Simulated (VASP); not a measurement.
# MgZrF6 (Fm-3m) in VASP: further runs

The runs below take MgZrF6 through single point, with PBEsol.

Everything below comes from runs of VASP 6.6.1. Logs are shortened: lines on timing, memory, paths and dates and some standing lists are left out, and cuts for length are marked.

## Step 1: The cell of the first run

Symmetry: Fm-3m, No. 225, cubic system. The conventional cell has a = 7.976 Å, b = 7.976 Å, c = 7.976 Å, α = 90.00°, β = 90.00°, γ = 90.00°. Mg (site symmetry m-3m) has 6 F at 1.98 Å within 2.6 Å. Within 2.7 Å of Zr (site symmetry m-3m) lie 6 F at 2.01 Å. Within 2.6 Å of F (site symmetry 4mm) lie 1 Mg at 1.98 Å and 1 Zr at 2.01 Å.

## Step 2: Single point, PBEsol

The input, INCAR:

```
SYSTEM = MgZrF6
ALGO = Normal
EDIFF = 1E-7
ENCUT = 520
GGA = PS
ISIF = 2
ISMEAR = 0
LASPH = .True.
LCHARG = .False.
LREAL = .False.
LWAVE = .False.
NBANDS = 38
NELM = 100
PREC = Accurate
SIGMA = 0.1
```

The input, KPOINTS:

```
k-points
0
Gamma
  4 4 4
  0 0 0
```

The input, POSCAR:

```
MgZrF6
1.0
    0.0000000000      3.9880165500      3.9880165500
    3.9880165500      0.0000000000      3.9880165500
    3.9880165500      3.9880165500      0.0000000000
Mg Zr F
1 1 6
Direct
    0.5000000000      0.5000000000      0.5000000000
    0.0000000000      0.0000000000      0.0000000000
    0.7476230800      0.2523769200      0.2523769200
    0.2523769200      0.7476230800      0.7476230800
    0.2523769200      0.7476230800      0.2523769200
    0.7476230800      0.2523769200      0.7476230800
    0.2523769200      0.2523769200      0.7476230800
    0.7476230800      0.7476230800      0.2523769200
```

Potentials or basis: VASP PAW PBE potentials, release 64 (Mg, Zr_sv, F).

The run is started by

```
$ cat potpaw_PBE.64/Mg/POTCAR potpaw_PBE.64/Zr_sv/POTCAR potpaw_PBE.64/F/POTCAR > POTCAR
$ mpirun -np 1 vasp_std > vasp.out
```

OUTCAR:

```text
SYSTEM = MgZrF6
   EDIFF = 1E-7
   ENCUT = 520
   GGA = PS
   ISIF = 2
   ISMEAR = 0
   LASPH = .True.
   LREAL = .False.
   NELM = 100
   PREC = Accurate

 ion  position               nearest neighbor table
   1  0.500  0.500  0.500-   3 1.98   4 1.98   5 1.98   6 1.98   7 1.98   8 1.98
   2  0.000  0.000  0.000-   3 2.01   4 2.01   5 2.01   6 2.01   7 2.01   8 2.01
   3  0.748  0.252  0.252-   1 1.98   2 2.01
   4  0.252  0.748  0.748-   1 1.98   2 2.01
   5  0.252  0.748  0.252-   1 1.98   2 2.01
   6  0.748  0.252  0.748-   1 1.98   2 2.01
   7  0.252  0.252  0.748-   1 1.98   2 2.01
   8  0.748  0.748  0.252-   1 1.98   2 2.01

  LATTYP: Found a face centered cubic cell.
 ALAT       =     7.9760331000

  Lattice vectors:

 A1 = (   0.0000000000,   3.9880165500,   3.9880165500)
 A2 = (   3.9880165500,   0.0000000000,   3.9880165500)
 A3 = (   3.9880165500,   3.9880165500,   0.0000000000)

Analysis of symmetry for initial positions (statically):
=====================================================================
 Subroutine PRICEL returns:
 Original cell was already a primitive cell.

 Routine SETGRP: Setting up the symmetry group for a
 face centered cubic supercell.

 Subroutine GETGRP returns: Found 48 space group operations
 (whereof 48 operations were pure point group operations)
 out of a pool of 48 trial point group operations.

The static configuration has the point symmetry O_h .

Analysis of symmetry for dynamics (positions and initial velocities):
=====================================================================
 Subroutine PRICEL returns:
 Original cell was already a primitive cell.

 Routine SETGRP: Setting up the symmetry group for a
 face centered cubic supercell.

 Subroutine GETGRP returns: Found 48 space group operations
 (whereof 48 operations were pure point group operations)
 out of a pool of 48 trial point group operations.

The dynamic configuration has the point symmetry O_h .

 Subroutine INISYM returns: Found 48 space group operations
 (whereof 48 operations are pure point group operations),
 and found     1 'primitive' translations

----------------------------------------------------------------------------------------

                                     Primitive cell

  volume of cell :     126.8530

  direct lattice vectors                    reciprocal lattice vectors
     0.000000000  3.988016550  3.988016550    -0.125375608  0.125375608  0.125375608
     3.988016550  0.000000000  3.988016550     0.125375608 -0.125375608  0.125375608
     3.988016550  3.988016550  0.000000000     0.125375608  0.125375608 -0.125375608

  length of vectors
     5.639907092  5.639907092  5.639907092     0.217156923  0.217156923  0.217156923

  position of ions in fractional coordinates (direct lattice)
     0.500000000  0.500000000  0.500000000
     0.000000000  0.000000000  0.000000000
     0.747623080  0.252376920  0.252376920
     0.252376920  0.747623080  0.747623080
     0.252376920  0.747623080  0.252376920
     0.747623080  0.252376920  0.747623080
     0.252376920  0.252376920  0.747623080
     0.747623080  0.747623080  0.252376920

  ion indices of the primitive-cell ions
   primitive index   ion index
                 1           1
                 2           2
                 3           3
                 4           4
                 5           5
                 6           6
                 7           7
                 8           8

----------------------------------------------------------------------------------------

 KPOINTS: k-points

Automatic generation of k-mesh.
 Grid dimensions read from file:
 generate k-points for:    4    4    4

 Generating k-lattice:

  Cartesian coordinates                     Fractional coordinates (reciprocal lattice)
    -0.031343902  0.031343902  0.031343902     0.250000000  0.000000000  0.000000000
     0.031343902 -0.031343902  0.031343902     0.000000000  0.250000000  0.000000000
     0.031343902  0.031343902 -0.031343902     0.000000000  0.000000000  0.250000000

  Length of vectors
     0.054289231  0.054289231  0.054289231

  Shift w.r.t. Gamma in fractional coordinates (k-lattice)
     0.000000000  0.000000000  0.000000000

 Subroutine IBZKPT returns following result:
 ===========================================

 Found      8 irreducible k-points:

 Following reciprocal coordinates:
            Coordinates               Weight
  0.000000  0.000000  0.000000      1.000000
  0.250000  0.000000  0.000000      8.000000
  0.500000  0.000000  0.000000      4.000000
  0.250000  0.250000  0.000000      6.000000
  0.500000  0.250000  0.000000     24.000000
 -0.250000  0.250000  0.000000     12.000000
  0.500000  0.500000  0.000000      3.000000
 -0.250000  0.500000  0.250000      6.000000
   k-points           NKPTS =      8   k-points in BZ     NKDIM =      8   number of bands    NBANDS=     38
   number of dos      NEDOS =    301   number of ions     NIONS =      8
   total plane-waves  NPLWV =  74088
   dimension x,y,z NGX =    42 NGY =   42 NGZ =   42
   dimension x,y,z NGXF=    84 NGYF=   84 NGZF=   84
   ions per type =               1   1   6
   NGX,Y,Z   is equivalent  to a cutoff of  12.38, 12.38, 12.38 a.u.
   NGXF,Y,Z  is equivalent  to a cutoff of  24.76, 24.76, 24.76 a.u.
 SYSTEM =  MgZrF6
   PREC   = accura    normal or accurate (medium, high low for compatibility)
   ISTART =      0    job   : 0-new  1-cont  2-samecut
   ICHARG =      2    charge: 1-file 2-atom 10-const
   ISPIN  =      1    spin polarized calculation?
   LNONCOLLINEAR =      F non collinear calculations
   LSORBIT =      F    spin-orbit coupling
   LASPH  =      T    aspherical Exc in radial PAW
   ENCUT  =  520.0 eV  38.22 Ry    6.18 a.u.  10.49 10.49 10.49*2*pi/ulx,y,z
   NELM   =    100;   NELMIN=  2; NELMDL= -5     # of ELM steps
   EDIFF  = 0.1E-06   stopping-criterion for ELM
   LREAL  =      F    real-space projection
   EDIFFG = 0.1E-05   stopping-criterion for IOM
   NSW    =      0    number of steps for IOM
   IBRION =     -1    ionic relax: 0-MD 1-quasi-New 2-CG
   NFREE  =      0    steps in history (QN), initial steepest desc. (CG)
   ISIF   =      2    stress and relaxation
   ISYM   =      2    0-nonsym 1-usesym 2-fastsym
   POTIM  = 0.5000    time-step for ionic-motion
   TEBEG  =    0.0;   TEEND  =   0.0 temperature during run
   PSTRESS=    0.0 pullay stress
   NELECT =      56.0000    total number of electrons
   NUPDOWN=      -1.0000    fix difference up-down
   EMIN   =  10.00;   EMAX   =-10.00  energy-range for DOS
   EFERMI =   0.00;   METHOD = LEGACY
   ISMEAR =     0;   SIGMA  =   0.10  broadening in eV -4-tet -1-fermi 0-gaus
   EFERMI_NEDOS =   21; number of points for ismear=-14 and -15
   IALGO  =     38    algorithm
   IMIX   =      4    mixing-type and parameters
     AMIX     =   0.40;   BMIX     =  1.00
     AMIX_MAG =   1.60;   BMIX_MAG =  1.00
  volume/ion in A,a.u.               =      15.86       107.01
  Fermi-wavevector in a.u.,A,eV,Ry     =   1.246533  2.355606 21.141349  1.553845
  Thomas-Fermi vector in A             =   2.380706
   LORBIT       =      0    0 simple, 1 ext, 2 COOP (PROOUT), +10 PAW based schemes
   GGA     = PS    functional components
   LHFCALC =     F    Hartree Fock is set to
   AEXX    =    0.0000 exact exchange contribution
   IVDW    =     0    specifies the selected vdW correction
   LEPSILON=     F    determine dielectric tensor
   LRPA    =     F    only Hartree local field effects (RPA)
 non-spin polarized calculation
 Gauss-broadening in eV      SIGMA  =   0.10
  energy-cutoff  :      520.00
  volume of cell :      126.85
 maximum number of plane-waves:      3479
 NGX is ok and might be reduce to    42
   NGX = 21   NGY = 21   NGZ = 21

 number of electron      56.0000014 magnetization

 Free energy of the ion-electron system (eV)
  ---------------------------------------------------
  ext. energy  EPLUGINS =         0.00000000
  ---------------------------------------------------
  free energy    TOTEN  =       -52.09734218 eV

  energy without entropy =      -52.09734218  energy(sigma->0) =      -52.09734218

 E-fermi :  -2.3004     XC(G=0):  -8.2735

 val. band max:       -2.9121646786   @ k =   0.0000   0.0000   0.0000
 cond. band min:       3.9313018939   @ k =   0.0000   0.0000   0.0000
 fundamental gap:      6.8434665726
 Fermi energy:        -2.3004374670

 k-point     1 :       0.0000    0.0000    0.0000
  band No.  band energies     occupation
      1     -48.9363      2.00000
      2     -27.5589      2.00000
      3     -27.5589      2.00000
      4     -27.5589      2.00000
      5     -22.9725      2.00000
      6     -22.6424      2.00000
[... 30 lines left out ...]
     37      11.8113      0.00000
     38      11.8875      0.00000

 k-point     2 :       0.2500    0.0000    0.0000
  band No.  band energies     occupation
      1     -48.9363      2.00000
      2     -27.5666      2.00000
      3     -27.5575      2.00000
      4     -27.5575      2.00000
      5     -22.8662      2.00000
      6     -22.6838      2.00000
[... 30 lines left out ...]
     37      11.4811      0.00000
     38      11.4815      0.00000

 k-point     3 :       0.5000    0.0000    0.0000
  band No.  band energies     occupation
      1     -48.9362      2.00000
      2     -27.5742      2.00000
      3     -27.5561      2.00000
      4     -27.5561      2.00000
      5     -22.7257      2.00000
      6     -22.7220      2.00000
[... 30 lines left out ...]
     37      11.4381      0.00000
[... 125 lines left out ...]
 k-point     7 :       0.5000    0.5000    0.0000
  band No.  band energies     occupation
      1     -48.9362      2.00000
      2     -27.5631      2.00000
      3     -27.5609      2.00000
      4     -27.5609      2.00000
      5     -22.9583      2.00000
      6     -22.6352      2.00000
[... 30 lines left out ...]
     37       9.9438      0.00000
     38       9.9439      0.00000

 k-point     8 :      -0.2500    0.5000    0.2500
  band No.  band energies     occupation
      1     -48.9362      2.00000
      2     -27.5621      2.00000
      3     -27.5620      2.00000
      4     -27.5620      2.00000
      5     -22.8727      2.00000
      6     -22.7231      2.00000
[... 30 lines left out ...]
     37       9.5892      0.00000
     38      12.0871      0.00000

------------------------ aborting loop because EDIFF is reached ----------------------------------------

  FORCE on cell =-STRESS in cart. coord.  units (eV):
  Direction    XX          YY          ZZ          XY          YZ          ZX
  --------------------------------------------------------------------------------------
  -------------------------------------------------------------------------------------
  Total       -0.1965853     -0.1965853     -0.1965853      0.0000000      0.0000000      0.0000000
  in kB       -2.4829082     -2.4829082     -2.4829082      0.0000000      0.0000000      0.0000000
  external PRESSURE =      -2.4829082 kB  Pullay stress =       0.0000000 kB

 VOLUME and BASIS-vectors are now :
 -----------------------------------------------------------------------------
  energy-cutoff  :      520.00
  volume of cell :      126.85
      direct lattice vectors                 reciprocal lattice vectors
     0.000000000  3.988016550  3.988016550    -0.125375608  0.125375608  0.125375608
     3.988016550  0.000000000  3.988016550     0.125375608 -0.125375608  0.125375608
     3.988016550  3.988016550  0.000000000     0.125375608  0.125375608 -0.125375608

 POSITION                                       TOTAL-FORCE (eV/Angst)
 -----------------------------------------------------------------------------------
      3.98802      3.98802      3.98802         0.000000      0.000000      0.000000
      0.00000      0.00000      0.00000         0.000000      0.000000      0.000000
      2.01297      3.98802      3.98802        -0.126809      0.000000      0.000000
      5.96307      3.98802      3.98802         0.126809      0.000000      0.000000
      3.98802      2.01297      3.98802         0.000000     -0.126809      0.000000
      3.98802      5.96307      3.98802         0.000000      0.126809      0.000000
      3.98802      3.98802      2.01297         0.000000      0.000000     -0.126809
      3.98802      3.98802      5.96307         0.000000      0.000000      0.126809
 -----------------------------------------------------------------------------------
    total drift:                               -0.000000     -0.000000      0.000000

  FREE ENERGIE OF THE ION-ELECTRON SYSTEM (eV)
  ---------------------------------------------------
  free  energy   TOTEN  =       -52.0973421779 eV

  energy  without entropy=      -52.0973421779  energy(sigma->0) =      -52.09734218
```

Wall time 75 s (1 thread of Intel Xeon 8259CL, shared host); peak memory 0.26 GiB.

Results:

| Quantity | Value |
| --- | --- |
| Free energy | -52.0973 eV |
| Pressure | -0.2 GPa |
| Largest force | 0.127 eV/Å |
| Band gap on the k mesh | 6.84 eV |

Forces in eV/Å, atoms in the order of the input:
```
Mg   0.000  0.000  0.000
Zr   0.000  0.000  0.000
F   -0.127  0.000  0.000
F    0.127  0.000  0.000
F    0.000 -0.127  0.000
F    0.000  0.127  0.000
F    0.000  0.000 -0.127
F    0.000  0.000  0.127
```

Levels at points of the mesh, in eV from the valence-band top:
| k point | band 25 | band 26 | band 27 | band 28 | band 29 | band 30 | band 31 | band 32 |
| --- | --- | --- | --- | --- | --- | --- | --- | --- |
| (0.00, 0.00, 0.00) | -0.60 | 0.00 | 0.00 | 0.00 | 6.84 | 6.84 | 6.84 | 7.73 |
| (0.50, 0.00, 0.00) | -0.43 | -0.43 | -0.34 | -0.29 | 6.91 | 7.00 | 7.00 | 9.94 |
| (0.50, 0.50, 0.00) | -0.74 | -0.58 | -0.58 | 0.00 | 6.86 | 7.09 | 7.09 | 9.31 |

Caveat: the PAW data sets were made with another functional, which shifts forces and pressure a little. A k mesh can miss the band edges.

[end of part 1 of 2]
